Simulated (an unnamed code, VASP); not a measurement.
# CdF2: VASP beside the unnamed code

One calculation is typed for both programs; each brings its own data sets and cutoff. How far apart do they land? The cell comes out of the VASP series on this material, whose earlier steps may have relaxed, scaled or displaced it; both programs get it as it stands.

Method: plane waves, with VASP 6.6.1 beside it; single point at RPBE and band structure at RPBE, in the unnamed code.

**1. Set-up**

Symmetry: Fm-3m, No. 225, cubic system. Conventional cell: a = 5.584 Å, b = 5.584 Å, c = 5.584 Å, α = 90.00°, β = 90.00°, γ = 90.00°. Nearest to Cd lie 8 F at 2.42 Å. F has 4 Cd at 2.42 Å nearest. Farther neighbours and most contacts between anions are not listed.

Coordinates:

```
Cd F
1.0
     0.00000    2.79207    2.79207
     2.79207    0.00000    2.79207
     2.79207    2.79207    0.00000
Cd F
1 2
Direct
  0.00000 0.00000 0.00000
  0.75000 0.75000 0.75000
  0.25000 0.25000 0.25000
```

**2. VASP: single point, RPBE**

A single point gives forces, pressure and levels at one fixed geometry, so differences don't come from the geometry; what else differs is listed under the comparison.

Lines of VASP's logs that name or quote its potential files are left out.

Input file INCAR:

```
SYSTEM = CdF2
PREC = Accurate
ENCUT = 520
EDIFF = 1E-06
NELM = 100
ISMEAR = -1
SIGMA = 0.05
LREAL = .FALSE.
ALGO = Normal
GGA = RP
LORBIT = 11
LWAVE = .FALSE.
LCHARG = .TRUE.
ISIF = 2
LELF = .TRUE.
LVHAR = .TRUE.
```

Input file POSCAR:

```
CdF2
1.0
    0.0000000000      2.7920697049      2.7920697049
    2.7920697049      0.0000000000      2.7920697049
    2.7920697049      2.7920697049      0.0000000000
Cd F
1 2
Direct
    0.0000000000      0.0000000000      0.0000000000
    0.7500000000      0.7500000000      0.7500000000
    0.2500000000      0.2500000000      0.2500000000
```

Input file KPOINTS:

```
Automatic mesh
0
Gamma
8 8 8
0 0 0
```

Potentials, in the order of the species: Cd and F (PBE family, release 64).

Launch:

```sh
> mpirun -np 1 vasp_std
```

Numbers of over 12 decimals in the logs are rounded to 6 here.

The program printed:

```text
[banner, memory and clock lines left out]
running    1 mpi-ranks, on    1 nodes
 distrk:  each k-point on    1 cores,    1 groups
 distr:  one band on    1 cores,    1 groups

 POSCAR found type information on POSCAR CdF
 POSCAR found :  2 types and       3 ions
|                                                                             |
|               ----> ADVICE to this user running VASP <----                  |
|                                                                             |
|     You enforced a specific xc type in the INCAR file but a different       |
|     [... a line on the potential file left out ...]
|     I HOPE YOU KNOW WHAT YOU ARE DOING!                                     |
|                                                                             |

 LDA part: xc-table for (Slater+PW92), standard interpolation
 POSCAR, INCAR and KPOINTS ok, starting setup
 FFT: planning ... GRIDC
 FFT: planning ... GRID_SOFT
 FFT: planning ... GRID
 WAVECAR not read
 entering main loop
       N       E                     dE             d eps       ncg     rms          rms(c)
DAV:   1     0.201856056001E+03    0.20186E+03   -0.15770E+04  1010   0.153E+03
DAV:   2    -0.324738889489E+01   -0.20510E+03   -0.20063E+03  1184   0.380E+02
DAV:   3    -0.119203657456E+02   -0.86730E+01   -0.86551E+01  1054   0.872E+01
DAV:   4    -0.119635397427E+02   -0.43174E-01   -0.43170E-01  1156   0.624E+00
DAV:   5    -0.119637069752E+02   -0.16723E-03   -0.16723E-03  1069   0.328E-01    0.951E+00
DAV:   6    -0.997559158548E+01    0.19881E+01   -0.59037E+00  1237   0.489E+01    0.643E+00
DAV:   7    -0.100455450012E+02   -0.69953E-01   -0.11357E+00   987   0.109E+01    0.362E+00
DAV:   8    -0.100483834406E+02   -0.28384E-02   -0.21157E-01  1055   0.447E+00    0.833E-01
DAV:   9    -0.100383982411E+02    0.99852E-02   -0.55375E-02  1084   0.261E+00    0.116E-01
DAV:  10    -0.100393297989E+02   -0.93156E-03   -0.41762E-03  1011   0.920E-01    0.176E-01
DAV:  11    -0.100395287580E+02   -0.19896E-03   -0.44827E-04  1070   0.218E-01    0.737E-02
DAV:  12    -0.100395932110E+02   -0.64453E-04   -0.18268E-04  1003   0.128E-01    0.244E-02
DAV:  13    -0.100395964493E+02   -0.32382E-05   -0.22980E-05  1085   0.435E-02    0.101E-02
DAV:  14    -0.100395957634E+02    0.68592E-06   -0.39287E-06   903   0.249E-02
   1 F= -.10039596E+02 E0= -.10039596E+02  d E =-.476530E-10
```

Parts of OUTCAR (step 2):

```text
ion  position               nearest neighbor table
   1  0.000  0.000  0.000-   2 2.42   3 2.42   2 2.42   2 2.42   2 2.42   3 2.42   3 2.42   3 2.42

  LATTYP: Found a face centered cubic cell.
 ALAT       =     5.5841394098

 Subroutine GETGRP returns: Found 48 space group operations
 (whereof 48 operations were pure point group operations)

The static configuration has the point symmetry O_h .

 Found     29 irreducible k-points:

   k-points           NKPTS =     29   k-points in BZ     NKDIM =     29   number of bands    NBANDS=     17

   dimension x,y,z NGX =    30 NGY =   30 NGZ =   30
   dimension x,y,z NGXF=    60 NGYF=   60 NGZF=   60

   ENCUT  =  520.0 eV  38.22 Ry    6.18 a.u.   7.34  7.34  7.34*2*pi/ulx,y,z

   NELECT =      26.0000    total number of electrons

 k-points in reciprocal lattice and weights: Automatic mesh
   0.00000000  0.00000000  0.00000000       0.002
   0.12500000  0.00000000  0.00000000       0.016
   0.25000000  0.00000000  0.00000000       0.016
   0.37500000  0.00000000  0.00000000       0.016
   0.50000000  0.00000000  0.00000000       0.008
   0.12500000  0.12500000  0.00000000       0.012
   0.25000000  0.12500000  0.00000000       0.047
   0.37500000  0.12500000  0.00000000       0.047
   0.50000000  0.12500000  0.00000000       0.047
[...]
-0.37500000  0.50000000  0.12500000       0.023
  -0.25000000  0.50000000  0.25000000       0.012

 average (electrostatic) potential at core
       1 -39.9329       2 -78.2888       3 -78.2888

 E-fermi :  -0.7497

 k-point     1 :       0.0000    0.0000    0.0000
  band No.  band energies     occupation
    ...
      9      -2.5661      2.00000
     10      -2.5661      2.00000
     11      -2.4618      2.00000
     12      -2.4618      2.00000
     13      -2.4618      2.00000
     14       1.0399      0.00000
     15      10.5382      0.00000
     16      10.5382      0.00000
     17      10.5382      0.00000

 k-point     2 :       0.1250    0.0000    0.0000
  band No.  band energies     occupation
    ...
      9      -2.7080      2.00000
     10      -2.7080      2.00000
     11      -2.4821      2.00000
     12      -2.3953      2.00000
     13      -2.3953      2.00000
     14       1.5640      0.00000
     15       9.8609      0.00000
     16      10.7212      0.00000
     17      10.7212      0.00000

 k-point     3 :       0.2500    0.0000    0.0000
  band No.  band energies     occupation
    ...
      9      -2.9557      2.00000
     10      -2.9557      2.00000
     11      -2.8703      2.00000
     12      -2.3389      2.00000
     13      -2.3389      2.00000
     14       2.7348      0.00000
     15       8.7257      0.00000
     16      11.1856      0.00000
     17      11.1856      0.00000

  Total       -0.0072164     -0.0072164     -0.0072164      0.0000000      0.0000000     -0.0000000
  in kB       -0.2655967     -0.2655967     -0.2655967      0.0000000      0.0000000     -0.0000000
  external PRESSURE =      -0.2655967 kB  Pullay stress =       0.0000000 kB

  energy-cutoff  :      520.00
  volume of cell :       43.53
      direct lattice vectors                 reciprocal lattice vectors
     0.000000000  2.792069705  2.792069705    -0.179078624  0.179078624  0.179078624
     2.792069705  0.000000000  2.792069705     0.179078624 -0.179078624  0.179078624
     2.792069705  2.792069705  0.000000000     0.179078624  0.179078624 -0.179078624

 POSITION                                       TOTAL-FORCE (eV/Angst)
 -----------------------------------------------------------------------------------
      0.00000      0.00000      0.00000        -0.000000      0.000000     -0.000000
      4.18810      4.18810      4.18810        -0.000000     -0.000000     -0.000000
      1.39603      1.39603      1.39603         0.000000      0.000000      0.000000
 -----------------------------------------------------------------------------------
    total drift:                                0.000000     -0.000000      0.000000

  FREE ENERGIE OF THE ION-ELECTRON SYSTEM (eV)
  ---------------------------------------------------
  free  energy   TOTEN  =       -10.0395957634 eV

  energy  without entropy=      -10.0395957633  energy(sigma->0) =      -10.03959576

 total charge
# of ion       s       p       d       tot
------------------------------------------
    1        0.210   0.155   9.678  10.044
    2        1.742   4.335   0.000   6.077
    3        1.742   4.335   0.000   6.077
--------------------------------------------------
tot          3.695   8.824   9.678  22.198

[... 3 further parts left out ...]
```

The PAW data sets were made with PBE, which is usual practice but a small mismatch for other functionals.

**3. The unnamed code: single point, RPBE**

The unnamed code runs on its default PAW (the set named soft_2) files.

The same cell, functional, mesh and smearing now go to the unnamed code, which takes its cutoff from its data sets.

Input file input.yaml:

```yaml
crystal:
  lattice:
    - [0.0, 2.7920697049, 2.7920697049]
    - [2.7920697049, 0.0, 2.7920697049]
    - [2.7920697049, 2.7920697049, 0.0]
  atoms:
    - { symbol: Cd, position: [0.0, 0.0, 0.0] }
    - { symbol: F, position: [0.75, 0.75, 0.75] }
    - { symbol: F, position: [0.25, 0.25, 0.25] }
hamiltonian:
  xc: rpbe
  pseudopotentials: { kind: paw }
kpoints:
  mp_grid: { grid: [8, 8, 8] }
scf:
  occupations: { method: fermi_dirac, width: 0.05 }
  n_extra_bands: 4
output:
  forces: true
  stress: true
  eigenvalues: true
```

Launch:

```sh
> dft run input.yaml --threads 2 --pin off --max-ram 4608MiB --backend cpu --events-out ev --progress --plain --runs-dir out
```

The program printed:

```text
scf.n_extra_bands = 4 over 17 filled bands (N_el = 34.0): the run solves 21 bands
Engine: dft, x86_64-unknown-linux-gnu
Pseudopotentials: kind: paw
Pseudopotential: Cd, paw, valence charge 20, recommended cutoff 420 eV (normal), Cd.paw
Pseudopotential: F, paw, valence charge 7, recommended cutoff 420 eV (normal), F.paw
Functional definition: RPBE
  parameter kappa = 0.804
  parameter beta = 0.066725
  exchange = rpbe_x(kappa = kappa, mu = beta*pi^2/3)
  correlation = pbe_c(beta = beta)
Crystal: 3 atoms, lattice volume = 43.532 Å³
Basis set: ecut = 420 eV, 869 PW (Γ), exchange–correlation on 54×54×54 points (8 copies of the dense FFT grid, shifted against one another)
Bands: 21, of which v1, the nominal top of the filled ones, is band 17 counted from 1 (16 counted from 0)
Symmetry: 48 space group operations
Space group: Fm-3m (ITA 225), of the structure as read, at distance tolerance 3.5e-5 Å
k-points: 29 of 512
Non-local potential: Cd, projectors of the file, l = 0: 3, l = 1: 2, l = 2: 2, l = 3: 1
Non-local potential: F, projectors of the file, l = 0: 2, l = 1: 2, l = 2: 1
PAW form: soft (Blöchl's): semilocal exchange-correlation on the pseudo side does not see the compensation charge
PAW frozen core: Cd, regenerated for the run's functional, and the local potential with it (the file was generated under x = pbe(κ = 0.804, μ = 0.219515), c = pbe(β = 0.066725))
PAW frozen core: F, regenerated for the run's functional, and the local potential with it (the file was generated under x = pbe(κ = 0.804, μ = 0.219515), c = pbe(β = 0.066725))
PAW one-centre angular grid: Cd, 590 points (default); XC on 64 Gauss nodes
PAW one-centre angular grid: F, 110 points (default); XC on 64 Gauss nodes
Initial density: superposition of atomic densities (neutral atoms: chi_scale 0, normalization atom), corrected by the library's trained network
Initial wavefunctions: pseudopotential atomic-orbital guess
Functional: x = rpbe, c = pbe(β = 0.066725)
SCF iter   1: F=—  HF=-9884.552427 eV  |F-HF|=—  |Δ(HF+E_count)|=         —  Δρ=6.67e-3  dr2=1.64e-2  ethr=1.77e-3  ⟨swp⟩=5.9  Hψ=2512  notcnv=0
preconditioner: auto → none  [insulator: Δε(μ)=2.986 eV  Ē_g=16.028 eV  σ=0.050 eV  W_gap=1.00  n_scr=14 (ndim 8)  ℏωp=28.7 eV  f_vac=0.160  D(μ)=0.00/eV (n_scr^D=0)  ε∞_Penn≈4.2]
SCF iter   2: F=—  HF=-9884.550059 eV  |F-HF|=—  |Δ(HF+E_count)|=   2.37e-3  Δρ=3.98e-3  dr2=2.69e-3  ethr=4.83e-5  ⟨swp⟩=2.1  Hψ=1331  notcnv=0
SCF iter   3: F=—  HF=-9884.549423 eV  |F-HF|=—  |Δ(HF+E_count)|=   6.36e-4  Δρ=9.98e-4  dr2=2.79e-4  ethr=7.92e-6  ⟨swp⟩=2.0  Hψ=1036  notcnv=0
SCF iter   4: F=—  HF=-9884.549469 eV  |F-HF|=—  |Δ(HF+E_count)|=   4.59e-5  Δρ=4.24e-4  dr2=3.60e-5  ethr=8.21e-7  ⟨swp⟩=2.5  Hψ=934  notcnv=0
SCF iter   5: F=—  HF=-9884.549698 eV  |F-HF|=—  |Δ(HF+E_count)|=   2.28e-4  Δρ=2.95e-5  dr2=3.00e-7  ethr=1.06e-7  ⟨swp⟩=2.2  Hψ=886  notcnv=0
SCF iter   6: F=-9884.549698 eV  HF=-9884.549698 eV  |F-HF|=1.07e-8  |Δ(HF+E_count)|=   5.01e-7  Δρ=4.81e-6  dr2=4.87e-9  ethr=2.94e-10  ⟨swp⟩=5.0  Hψ=2518  notcnv=0
SCF 1 converged in 6 iterations: F = -9884.549698 eV  dr2 = 4.87e-9
  greatest PAW one-centre occupation: 1.001 electrons in one spin orbital (limit 2), on the Cd atom at site 0 (counted from 0), in its partial waves of l = 1
SCF converged after 6 iterations
Free energy (F): -9884.549698 eV
Harris-Foulkes:  -9884.549698 eV  (|F-HF|=1.07e-8)
Internal energy: -9884.549698 eV  (E = F + TS)
E sigma→0 (E₀):  -9884.549698 eV
Fermi energy:    6.667867 eV
--- Per-component energies (eV) ---
  E_band       = -525.170870
  E_kinetic    = 917.229146
  E_local      = -4450.988233  (includes V_loc(G=0)·N_el)
  E_nonlocal   = 180.833363
  E_hartree    = 1964.148437
  E_xc         = -336.071288
  E_vxc        = -424.172119  (∫ρ·V_xc dr)
  E_paw        = -4498.947657  (= ΣΔE_a)
  E_vpaw       = -676.371895  (= ΣTr[D̂ρ^β])
  E_aug_tail   = 0.004119  (compensation charges beyond the density's cutoff)
  E_ewald      = -3660.599788
  E_core_change = -0.157798  (= ΣΔE_core)
  E_smearing   = -0.000000  (= −TS)
  E_closure    = 0.000000  (closes the sum)
  Σ components = -9884.549698   (vs F -9884.549698, Δ=0.00e0)
--- Forces (eV/Å), atoms counted from 1 ---
  atom   1  Cd    -0.00000000    -0.00000000    -0.00000000
  atom   2  F     -0.00000000     0.00000000    -0.00000000
  atom   3  F     -0.00000000     0.00000000     0.00000000
  max |Σ_I F_I| component: 1.04e-17 eV/Å
--- Stress (GPa, compression-positive) ---
       -0.411230      -0.000000      -0.000000
        0.000000      -0.411230       0.000000
        0.000000      -0.000000      -0.411230
  P = ⅓ Tr σ = -0.4112 GPa (-4.112 kbar)
--- Band table (eV; the first three rows and the last of 29) ---
  k-point 0: bands = [... 13 lower, 4.3991, 4.5077, 4.5077, 4.5077, 8.0374, 17.5093, 17.5093, 17.5093]
  k-point 1: bands = [... 13 lower, 4.2590, 4.4866, 4.5727, 4.5727, 8.5586, 16.8340, 17.6931, 17.6931]
  k-point 2: bands = [... 13 lower, 4.0123, 4.0993, 4.6297, 4.6297, 9.7262, 15.7001, 18.1594, 18.1594]
  k-point 28: bands = [... 13 lower, 3.8392, 3.8392, 4.7217, 5.1236, 12.4480, 16.2689, 16.2689, 16.6222]
```

Run time: 0.59 s. Hardware: 2 threads of Intel Xeon 6975P-C (Granite Rapids), shared host; peak memory 0.35 GiB; 0.99 s of CPU time.

The run ends at a pressure of -0.41 GPa.

**4. Comparison**

Known differences besides the PAW data sets themselves: the data sets hold 34 valence electrons in the unnamed code (default PAW (the set named soft_2) files) and 26 in VASP; the cutoff is 420 eV in the unnamed code and 520 eV in VASP; the unnamed code makes its cores anew for this functional, VASP keeps those of its PBE data sets; VASP leaves aspherical gradient terms in its spheres out (LASPH is not set), the unnamed code keeps them. Total energies have different zeros and are not compared.

The two programs side by side:

```csv
quantity,unnamed code,VASP,difference
pressure (GPa),-0.41,-0.03,-0.38
gap on the k mesh (eV),2.914,2.886,+0.028
```

The unnamed code's pressure holds a Pulay correction of 0.52 GPa; VASP's holds none.

(Continued in part 2 of 2.)

[Lines on the potential files, build, host, timing and source positions are cut from VASP's logs without a mark.]

[Logs are printed without paths, hosts, clocks, repeated set-up lines and the standing remarks that a program may print on its own settings, such as how far it seeks lower states.]

[Hosts, paths, dates, database ids (printed as entryN), source tags and the programs' standing remarks are cut or masked in the printed files.]
